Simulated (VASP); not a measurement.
**ScPt: single point with PBE**

The system is ScPt.

```
Sc Pt
1.0
     3.30341    0.00000    0.00000
     0.00000    3.30341    0.00000
     0.00000    0.00000    3.30341
Sc Pt
1 1
Direct
  0.50000 0.50000 0.50000
  0.00000 0.00000 0.00000
```

```json
{"Program": "VASP 6.6.1", "Task": "single point", "Functional": "PBE", "Potentials or basis": "VASP PAW PBE potentials, release 64 (Sc_sv, Pt)", "Cutoff": "520 eV", "k mesh": "14 × 14 × 14", "Occupations": "gaussian, width 0.1 eV", "Spin": "no spin polarisation", "Dipole correction": "no", "Further INCAR settings": "ALGO = Normal; EDIFF = 1e-07; NBANDS = 18"}
```

```yaml
Pressure: 0.1 GPa
Band_gap_on_the_k_mesh: none (metal or under the smearing width)
```

Levels at points of the mesh, in eV from the Fermi level:
```
           k point  band 6  band 7  band 8  band 9  band 10  band 11  band 12  band 13  band 14  band 15
(0.00, 0.00, 0.00)   -4.99   -4.99   -2.73   -2.73    -2.73     1.44     1.44     3.34     3.34     3.34
(0.50, 0.00, 0.00)   -4.18   -3.24   -3.11   -3.11    -2.34    -0.89    -0.03     1.19     1.19     2.64
(0.50, 0.50, 0.00)   -5.11   -3.72   -3.72   -1.54    -0.78     0.30     0.30     1.92     3.39     3.39
(0.50, 0.50, 0.50)   -4.18   -4.18   -1.49   -1.49    -1.30    -1.30    -1.30     2.96     3.58     3.58
```

It took 42 s on 1 thread of Intel(R) Xeon(R) Platinum 8488C (Sapphire Rapids), with other jobs on the host, peak memory 0.22 GiB.

Spin-orbit coupling is left out, which matters for the levels of Pt.
